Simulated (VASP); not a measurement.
# Ca3AsI3 (Ca3AsI3 (I4_132)) (I4_132) in VASP: relaxation of cell and atoms with PBEsol

Aim: the relaxation of cell and atoms of Ca3AsI3 (Ca3AsI3 (I4_132)) with PBEsol.

Program: VASP 6.6.1. These are calculated values, not measurements. Logs are shortened: lines on timing, memory, paths and dates and some standing lists are left out, and cuts for length are marked.

## (1) The cell of the first run

Symmetry: I4_132, No. 214, cubic system. The conventional cell has a = 12.505 Å, b = 12.505 Å, c = 12.505 Å, α = 90.00°, β = 90.00°, γ = 90.00°. Within 3.9 Å of Ca (site symmetry 2) lie 2 As at 2.94 Å and 4 I at 3.18 to 3.32 Å and 1 Ca at 3.88 Å. Within 3.9 Å of As (site symmetry 32) lie 6 Ca at 2.94 Å. I (site symmetry 2) has 4 Ca at 3.18 to 3.32 Å within 4.2 Å.

## (2) Relaxation of cell and atoms, PBEsol

File INCAR:

```
SYSTEM = Ca3AsI3
ALGO = Normal
EDIFF = 1E-6
EDIFFG = -0.01
ENCUT = 600
GGA = PS
IBRION = 2
ISIF = 3
ISMEAR = -1
KPAR = 4
LASPH = .TRUE.
LCHARG = .FALSE.
LREAL = Auto
LWAVE = .FALSE.
NELM = 100
NSW = 80
PREC = Accurate
SIGMA = 0.01
```

File KPOINTS:

```
k-points
0
G
  3 3 3
  0 0 0
```

File POSCAR:

```
Ca3AsI3
1.0
   -6.2525935000      6.2525935000      6.2525935000
    6.2525935000     -6.2525935000      6.2525935000
    6.2525935000      6.2525935000     -6.2525935000
Ca As I
12 4 12
Direct
    0.4695392600      0.4847696300      0.2347696300
    0.7500000000      0.2347696300      0.2652303700
    0.7500000000      0.0152303700      0.4847696300
    0.2347696300      0.4695392600      0.4847696300
    0.2652303700      0.7500000000      0.2347696300
    0.0304607400      0.2652303700      0.0152303700
    0.0152303700      0.0304607400      0.2652303700
    0.4847696300      0.7500000000      0.0152303700
    0.4847696300      0.2347696300      0.4695392600
    0.0152303700      0.4847696300      0.7500000000
    0.2652303700      0.0152303700      0.0304607400
    0.2347696300      0.2652303700      0.7500000000
    0.2500000000      0.2500000000      0.2500000000
    0.5000000000      0.0000000000      0.2500000000
    0.0000000000      0.2500000000      0.5000000000
    0.2500000000      0.5000000000      0.0000000000
    0.2500000000      0.7531940800      0.7468059200
    0.5063881600      0.5031940800      0.7531940800
    0.9936118400      0.7468059200      0.9968059200
    0.7468059200      0.2500000000      0.7531940800
    0.9968059200      0.9936118400      0.7468059200
    0.2500000000      0.9968059200      0.5031940800
    0.7531940800      0.5063881600      0.5031940800
    0.5031940800      0.2500000000      0.9968059200
    0.7531940800      0.7468059200      0.2500000000
    0.7468059200      0.9968059200      0.9936118400
    0.9968059200      0.5031940800      0.2500000000
    0.5031940800      0.7531940800      0.5063881600
```

Potentials or basis: VASP PAW PBE potentials, release 64 (Ca_sv, As, I).

Launch:

```console
> cat potpaw_PBE.64/Ca_sv/POTCAR potpaw_PBE.64/As/POTCAR potpaw_PBE.64/I/POTCAR > POTCAR
> mpirun -np 4 vasp_std > vasp.out
```

OUTCAR:

```text
SYSTEM = Ca3AsI3
   EDIFF = 1E-6
   EDIFFG = -0.01
   ENCUT = 600
   GGA = PS
   IBRION = 2
   ISIF = 3
   ISMEAR = -1
   LASPH = .TRUE.
   LREAL = Auto
   NELM = 100
   NSW = 80
   PREC = Accurate

 ion  position               nearest neighbor table
   1  0.470  0.485  0.235-  13 2.94  16 2.94  28 3.18  24 3.18  23 3.32  25 3.32
   2  0.750  0.235  0.265-  14 2.94  15 2.94  23 3.18  26 3.18  24 3.32  27 3.32
   3  0.750  0.015  0.485-  15 2.94  14 2.94  20 3.18  25 3.18  28 3.32  21 3.32
   4  0.235  0.470  0.485-  13 2.94  15 2.94  18 3.18  27 3.18  28 3.32  17 3.32
   5  0.265  0.750  0.235-  14 2.94  16 2.94  19 3.18  28 3.18  22 3.32  27 3.32
   6  0.030  0.265  0.015-  13 2.94  16 2.94  21 3.18  27 3.18  26 3.32  20 3.32
[... 8 lines left out ...]
  15  0.000  0.250  0.500-   4 2.94   7 2.94   3 2.94   2 2.94  10 2.94  12 2.94
  16  0.250  0.500  0.000-   1 2.94   6 2.94   8 2.94   5 2.94  10 2.94  12 2.94
  17  0.250  0.753  0.747-  10 3.18   8 3.18   4 3.32  11 3.32
  18  0.506  0.503  0.753-   4 3.18  12 3.18   8 3.32   9 3.32
  19  0.994  0.747  0.997-  11 3.18   5 3.18  10 3.32   7 3.32
  20  0.747  0.250  0.753-  10 3.18   3 3.18   9 3.32   6 3.32
  21  0.997  0.994  0.747-   6 3.18  12 3.18   3 3.32  11 3.32
  22  0.250  0.997  0.503-   7 3.18   9 3.18   5 3.32  12 3.32
  23  0.753  0.506  0.503-   9 3.18   2 3.18  10 3.32   1 3.32
  24  0.503  0.250  0.997-   1 3.18  11 3.18   2 3.32  12 3.32
  25  0.753  0.747  0.250-   3 3.18   8 3.18   7 3.32   1 3.32
  26  0.747  0.997  0.994-   7 3.18   2 3.18   8 3.32   6 3.32
  27  0.997  0.503  0.250-   4 3.18   6 3.18   5 3.32   2 3.32
  28  0.503  0.753  0.506-   1 3.18   5 3.18   3 3.32   4 3.32

  LATTYP: Found a body centered cubic cell.
 ALAT       =    12.5051870000

  Lattice vectors:

 A1 = (  -6.2525935000,   6.2525935000,   6.2525935000)
 A2 = (   6.2525935000,  -6.2525935000,   6.2525935000)
 A3 = (   6.2525935000,   6.2525935000,  -6.2525935000)

Analysis of symmetry for initial positions (statically):
=====================================================================
 Subroutine PRICEL returns:
 Original cell was already a primitive cell.

 Routine SETGRP: Setting up the symmetry group for a
 body centered cubic supercell.

 Subroutine GETGRP returns: Found 24 space group operations
 (whereof  3 operations were pure point group operations)
 out of a pool of 48 trial point group operations.

The static configuration has the point symmetry C_3 .
 The point group associated with its full space group is O   .

Analysis of symmetry for dynamics (positions and initial velocities):
=====================================================================
 Subroutine PRICEL returns:
 Original cell was already a primitive cell.

 Routine SETGRP: Setting up the symmetry group for a
 body centered cubic supercell.

 Subroutine GETGRP returns: Found 24 space group operations
 (whereof  3 operations were pure point group operations)
 out of a pool of 48 trial point group operations.

The dynamic configuration has the point symmetry C_3 .
 The point group associated with its full space group is O   .

 Subroutine INISYM returns: Found 24 space group operations
 (whereof  3 operations are pure point group operations),
 and found     1 'primitive' translations

----------------------------------------------------------------------------------------

                                     Primitive cell

  volume of cell :     977.7787

  direct lattice vectors                    reciprocal lattice vectors
    -6.252593500  6.252593500  6.252593500     0.000000000  0.079966817  0.079966817
     6.252593500 -6.252593500  6.252593500     0.079966817  0.000000000  0.079966817
     6.252593500  6.252593500 -6.252593500     0.079966817  0.079966817  0.000000000

  length of vectors
    10.829809621 10.829809621 10.829809621     0.113090157  0.113090157  0.113090157

  position of ions in fractional coordinates (direct lattice)
     0.469539260  0.484769630  0.234769630
     0.750000000  0.234769630  0.265230370
     0.750000000  0.015230370  0.484769630
     0.234769630  0.469539260  0.484769630
[... 68 lines left out ...]
     0.026655606  0.000000000  0.026655606     0.000000000  0.333333333  0.000000000
     0.026655606  0.026655606  0.000000000     0.000000000  0.000000000  0.333333333

  Length of vectors
     0.037696719  0.037696719  0.037696719

  Shift w.r.t. Gamma in fractional coordinates (k-lattice)
     0.000000000  0.000000000  0.000000000

 Subroutine IBZKPT returns following result:
 ===========================================

 Found      4 irreducible k-points:

 Following reciprocal coordinates:
            Coordinates               Weight
  0.000000  0.000000  0.000000      1.000000
  0.333333  0.000000  0.000000     12.000000
  0.333333  0.333333  0.000000      8.000000
 -0.333333  0.333333  0.333333      6.000000
   k-points           NKPTS =      4   k-points in BZ     NKDIM =      4   number of bands    NBANDS=    134
   number of dos      NEDOS =    301   number of ions     NIONS =     28
   total plane-waves  NPLWV = 729000
   dimension x,y,z NGX =    90 NGY =   90 NGZ =   90
   dimension x,y,z NGXF=   180 NGYF=  180 NGZF=  180
   ions per type =              12   4  12
   NGX,Y,Z   is equivalent  to a cutoff of  13.82, 13.82, 13.82 a.u.
   NGXF,Y,Z  is equivalent  to a cutoff of  27.63, 27.63, 27.63 a.u.
 SYSTEM =  Ca3AsI3
   PREC   = accura    normal or accurate (medium, high low for compatibility)
   ISTART =      0    job   : 0-new  1-cont  2-samecut
   ICHARG =      2    charge: 1-file 2-atom 10-const
   ISPIN  =      1    spin polarized calculation?
   LNONCOLLINEAR =      F non collinear calculations
   LSORBIT =      F    spin-orbit coupling
   LASPH  =      T    aspherical Exc in radial PAW
   ENCUT  =  600.0 eV  44.10 Ry    6.64 a.u.  21.63 21.63 21.63*2*pi/ulx,y,z
   NELM   =    100;   NELMIN=  2; NELMDL= -5     # of ELM steps
   EDIFF  = 0.1E-05   stopping-criterion for ELM
   LREAL  =      T    real-space projection
   EDIFFG = -.1E-01   stopping-criterion for IOM
   NSW    =     80    number of steps for IOM
   IBRION =      2    ionic relax: 0-MD 1-quasi-New 2-CG
   NFREE  =      1    steps in history (QN), initial steepest desc. (CG)
   ISIF   =      3    stress and relaxation
   ISYM   =      2    0-nonsym 1-usesym 2-fastsym
   POTIM  = 0.5000    time-step for ionic-motion
   TEBEG  =    0.0;   TEEND  =   0.0 temperature during run
   PSTRESS=    0.0 pullay stress
   NELECT =     224.0000    total number of electrons
   NUPDOWN=      -1.0000    fix difference up-down
   EMIN   =  10.00;   EMAX   =-10.00  energy-range for DOS
   EFERMI =   0.00;   METHOD = LEGACY
   ISMEAR =    -1;   SIGMA  =   0.01  broadening in eV -4-tet -1-fermi 0-gaus
   EFERMI_NEDOS =   21; number of points for ismear=-14 and -15
   IALGO  =     38    algorithm
   IMIX   =      4    mixing-type and parameters
     AMIX     =   0.40;   BMIX     =  1.00
     AMIX_MAG =   1.60;   BMIX_MAG =  1.00
  volume/ion in A,a.u.               =      34.92       235.66
  Fermi-wavevector in a.u.,A,eV,Ry     =   1.001715  1.892966 13.652522  1.003432
  Thomas-Fermi vector in A             =   2.134155
   LORBIT       =      0    0 simple, 1 ext, 2 COOP (PROOUT), +10 PAW based schemes
   GGA     = PS    functional components
   LHFCALC =     F    Hartree Fock is set to
   AEXX    =    0.0000 exact exchange contribution
   IVDW    =     0    specifies the selected vdW correction
   LEPSILON=     F    determine dielectric tensor
   LRPA    =     F    only Hartree local field effects (RPA)
 conjugate gradient relaxation of ions
 non-spin polarized calculation
  energy-cutoff  :      600.00
  volume of cell :      977.78
 maximum number of plane-waves:     32672
 NGX is ok and might be reduce to    90
   NGX = 43   NGY = 43   NGZ = 43

--------------------------------------- Ionic step        1  -------------------------------------------

 number of electron     224.0000005 magnetization

 Free energy of the ion-electron system (eV)
  ---------------------------------------------------
  ext. energy  EPLUGINS =         0.00000000
  ---------------------------------------------------
  free energy    TOTEN  =      -109.83119478 eV

  energy without entropy =     -109.83119478  energy(sigma->0) =     -109.83119478

------------------------ aborting loop because EDIFF is reached ----------------------------------------

  FORCE on cell =-STRESS in cart. coord.  units (eV):
  Direction    XX          YY          ZZ          XY          YZ          ZX
  --------------------------------------------------------------------------------------
  -------------------------------------------------------------------------------------
  Total       -7.9526268     -7.9526268     -7.9526268      0.0000000      0.0000000      0.0000000
  in kB      -13.0310859    -13.0310859    -13.0310859      0.0000000      0.0000000      0.0000000
  external PRESSURE =     -13.0310859 kB  Pullay stress =       0.0000000 kB
[... 167 lines left out ...]
  FREE ENERGIE OF THE ION-ELECTRON SYSTEM (eV)
  ---------------------------------------------------
  free  energy   TOTEN  =      -109.9992001092 eV

  energy  without entropy=     -109.9992001092  energy(sigma->0) =     -109.99920011

[... ionic steps 4 to 8 ...]

--------------------------------------- Ionic step        9  -------------------------------------------

 number of electron     224.0000000 magnetization

------------------------ aborting loop because EDIFF is reached ----------------------------------------
[... 119 lines left out ...]
--------------------------------------- Ionic step       11  -------------------------------------------

 number of electron     224.0000000 magnetization

 Free energy of the ion-electron system (eV)
  ---------------------------------------------------
  ext. energy  EPLUGINS =         0.00000000
  ---------------------------------------------------
  free energy    TOTEN  =      -110.00377423 eV

  energy without entropy =     -110.00377423  energy(sigma->0) =     -110.00377423

 E-fermi :   3.2253     XC(G=0):  -8.6477

 val. band max:        2.9065669082   @ k =   0.0000   0.0000   0.0000
 cond. band min:       4.7651573264   @ k =   0.0000   0.0000   0.0000
 fundamental gap:      1.8585904182
 Fermi energy:         3.2252685810

 k-point     1 :       0.0000    0.0000    0.0000
  band No.  band energies     occupation
      1     -37.1179      2.00000
      2     -37.1143      2.00000
      3     -37.1143      2.00000
      4     -37.1143      2.00000
      5     -37.1129      2.00000
      6     -37.1129      2.00000
[... 497 lines left out ...]
    123       6.6435      0.00000
    124       6.6568      0.00000
 [bands above 124 left out]

------------------------ aborting loop because EDIFF is reached ----------------------------------------

  FORCE on cell =-STRESS in cart. coord.  units (eV):
  Direction    XX          YY          ZZ          XY          YZ          ZX
  --------------------------------------------------------------------------------------
  -------------------------------------------------------------------------------------
  Total       -0.1144113     -0.1144113     -0.1144113      0.0000000      0.0000000      0.0000000
  in kB       -0.1960324     -0.1960324     -0.1960324      0.0000000      0.0000000      0.0000000
  external PRESSURE =      -0.1960324 kB  Pullay stress =       0.0000000 kB
[... 43 lines left out ...]
  FREE ENERGIE OF THE ION-ELECTRON SYSTEM (eV)
  ---------------------------------------------------
  free  energy   TOTEN  =      -110.0037742338 eV

  energy  without entropy=     -110.0037742338  energy(sigma->0) =     -110.00377423

 reached required accuracy - stopping structural energy minimisation
```

It took 75 min on 4 MPI ranks of AMD EPYC 7R43 (Zen 3), shared host; peak memory 1.9 GiB.

Results:

```
Free energy                            : -110.0038 eV
Relaxed volume                         : 33.40 Å³/atom
Relaxed cell                           : a = 10.670 Å, b = 10.670 Å, c = 10.670 Å, α = 109.47°, β = 109.47°, γ = 109.47°
Space group after relaxing (to 0.05 Å) : I4_132 (No. 214)
Energy gained by relaxing              : 6.2 meV/atom
Ionic steps                            : 11
Pressure after relaxing                : 0.0 GPa
Largest force after relaxing           : 0.010 eV/Å
Band gap on the k mesh                 : 1.86 eV, direct
```

Forces on the atoms (eV/Å):
```
Ca   0.000 -0.005 -0.005
Ca   0.000  0.005 -0.005
Ca   0.000 -0.005  0.005
Ca  -0.005  0.000 -0.005
Ca  -0.005  0.000  0.005
Ca   0.000  0.005  0.005
Ca   0.005  0.000  0.005
Ca   0.005  0.000 -0.005
Ca  -0.005 -0.005  0.000
Ca  -0.005  0.005  0.000
Ca   0.005  0.005  0.000
Ca   0.005 -0.005  0.000
As   0.000  0.000  0.000
As   0.000  0.000  0.000
As   0.000  0.000  0.000
As   0.000  0.000  0.000
I    0.000 -0.007  0.007
I    0.000  0.007  0.007
I    0.000 -0.007 -0.007
I    0.007  0.000 -0.007
I   -0.007  0.000 -0.007
I    0.000  0.007 -0.007
I    0.007  0.000  0.007
I   -0.007  0.000  0.007
I   -0.007  0.007  0.000
I   -0.007 -0.007  0.000
I    0.007 -0.007  0.000
I    0.007  0.007  0.000
```

The path:
```tsv
step	energy change (eV)	largest force (eV/Å)	pressure (GPa)	volume (Å³)
1	0.0000	0.1021	-1.30	977.78
2	-0.1680	0.0485	-0.01	938.13
3	-0.1680	0.0478	-0.01	938.40
4	-0.1679	0.0455	-0.04	939.18
5	-0.1695	0.0351	-0.02	938.51
6	-0.1709	0.0207	-0.01	937.61
7	-0.1720	0.0133	-0.01	935.80
8	-0.1721	0.0193	-0.01	935.53
9	-0.1720	0.0205	0.00	935.01
10	-0.1721	0.0204	0.00	935.38
11	-0.1726	0.0097	-0.02	935.09
```

Final structure:
```yaml
crystal:
  lattice:
    - [-6.16023, 6.16023, 6.16023]
    - [6.16023, -6.16023, 6.16023]
    - [6.16023, 6.16023, -6.16023]
  atoms:
    - { symbol: Ca, position: [0.47063, 0.48531, 0.23531] }
    - { symbol: Ca, position: [0.75000, 0.23531, 0.26469] }
    - { symbol: Ca, position: [0.75000, 0.01469, 0.48531] }
    - { symbol: Ca, position: [0.23531, 0.47063, 0.48531] }
    - { symbol: Ca, position: [0.26469, 0.75000, 0.23531] }
    - { symbol: Ca, position: [0.02937, 0.26469, 0.01469] }
    - { symbol: Ca, position: [0.01469, 0.02937, 0.26469] }
    - { symbol: Ca, position: [0.48531, 0.75000, 0.01469] }
    - { symbol: Ca, position: [0.48531, 0.23531, 0.47063] }
    - { symbol: Ca, position: [0.01469, 0.48531, 0.75000] }
    - { symbol: Ca, position: [0.26469, 0.01469, 0.02937] }
    - { symbol: Ca, position: [0.23531, 0.26469, 0.75000] }
    - { symbol: As, position: [0.25000, 0.25000, 0.25000] }
    - { symbol: As, position: [0.50000, 0.00000, 0.25000] }
    - { symbol: As, position: [0.00000, 0.25000, 0.50000] }
    - { symbol: As, position: [0.25000, 0.50000, 0.00000] }
    - { symbol: I, position: [0.25000, 0.75362, 0.74638] }
    - { symbol: I, position: [0.50725, 0.50362, 0.75362] }
    - { symbol: I, position: [0.99275, 0.74638, 0.99638] }
    - { symbol: I, position: [0.74638, 0.25000, 0.75362] }
    - { symbol: I, position: [0.99638, 0.99275, 0.74638] }
    - { symbol: I, position: [0.25000, 0.99638, 0.50362] }
    - { symbol: I, position: [0.75362, 0.50725, 0.50362] }
    - { symbol: I, position: [0.50362, 0.25000, 0.99638] }
    - { symbol: I, position: [0.75362, 0.74638, 0.25000] }
    - { symbol: I, position: [0.74638, 0.99638, 0.99275] }
    - { symbol: I, position: [0.99638, 0.50362, 0.25000] }
    - { symbol: I, position: [0.50362, 0.75362, 0.50725] }
```

Caveat: the PAW data sets were made with another functional, which shifts forces and pressure a little; spin-orbit coupling is left out, which moves the levels of the heavy elements. A k mesh can miss the band edges.
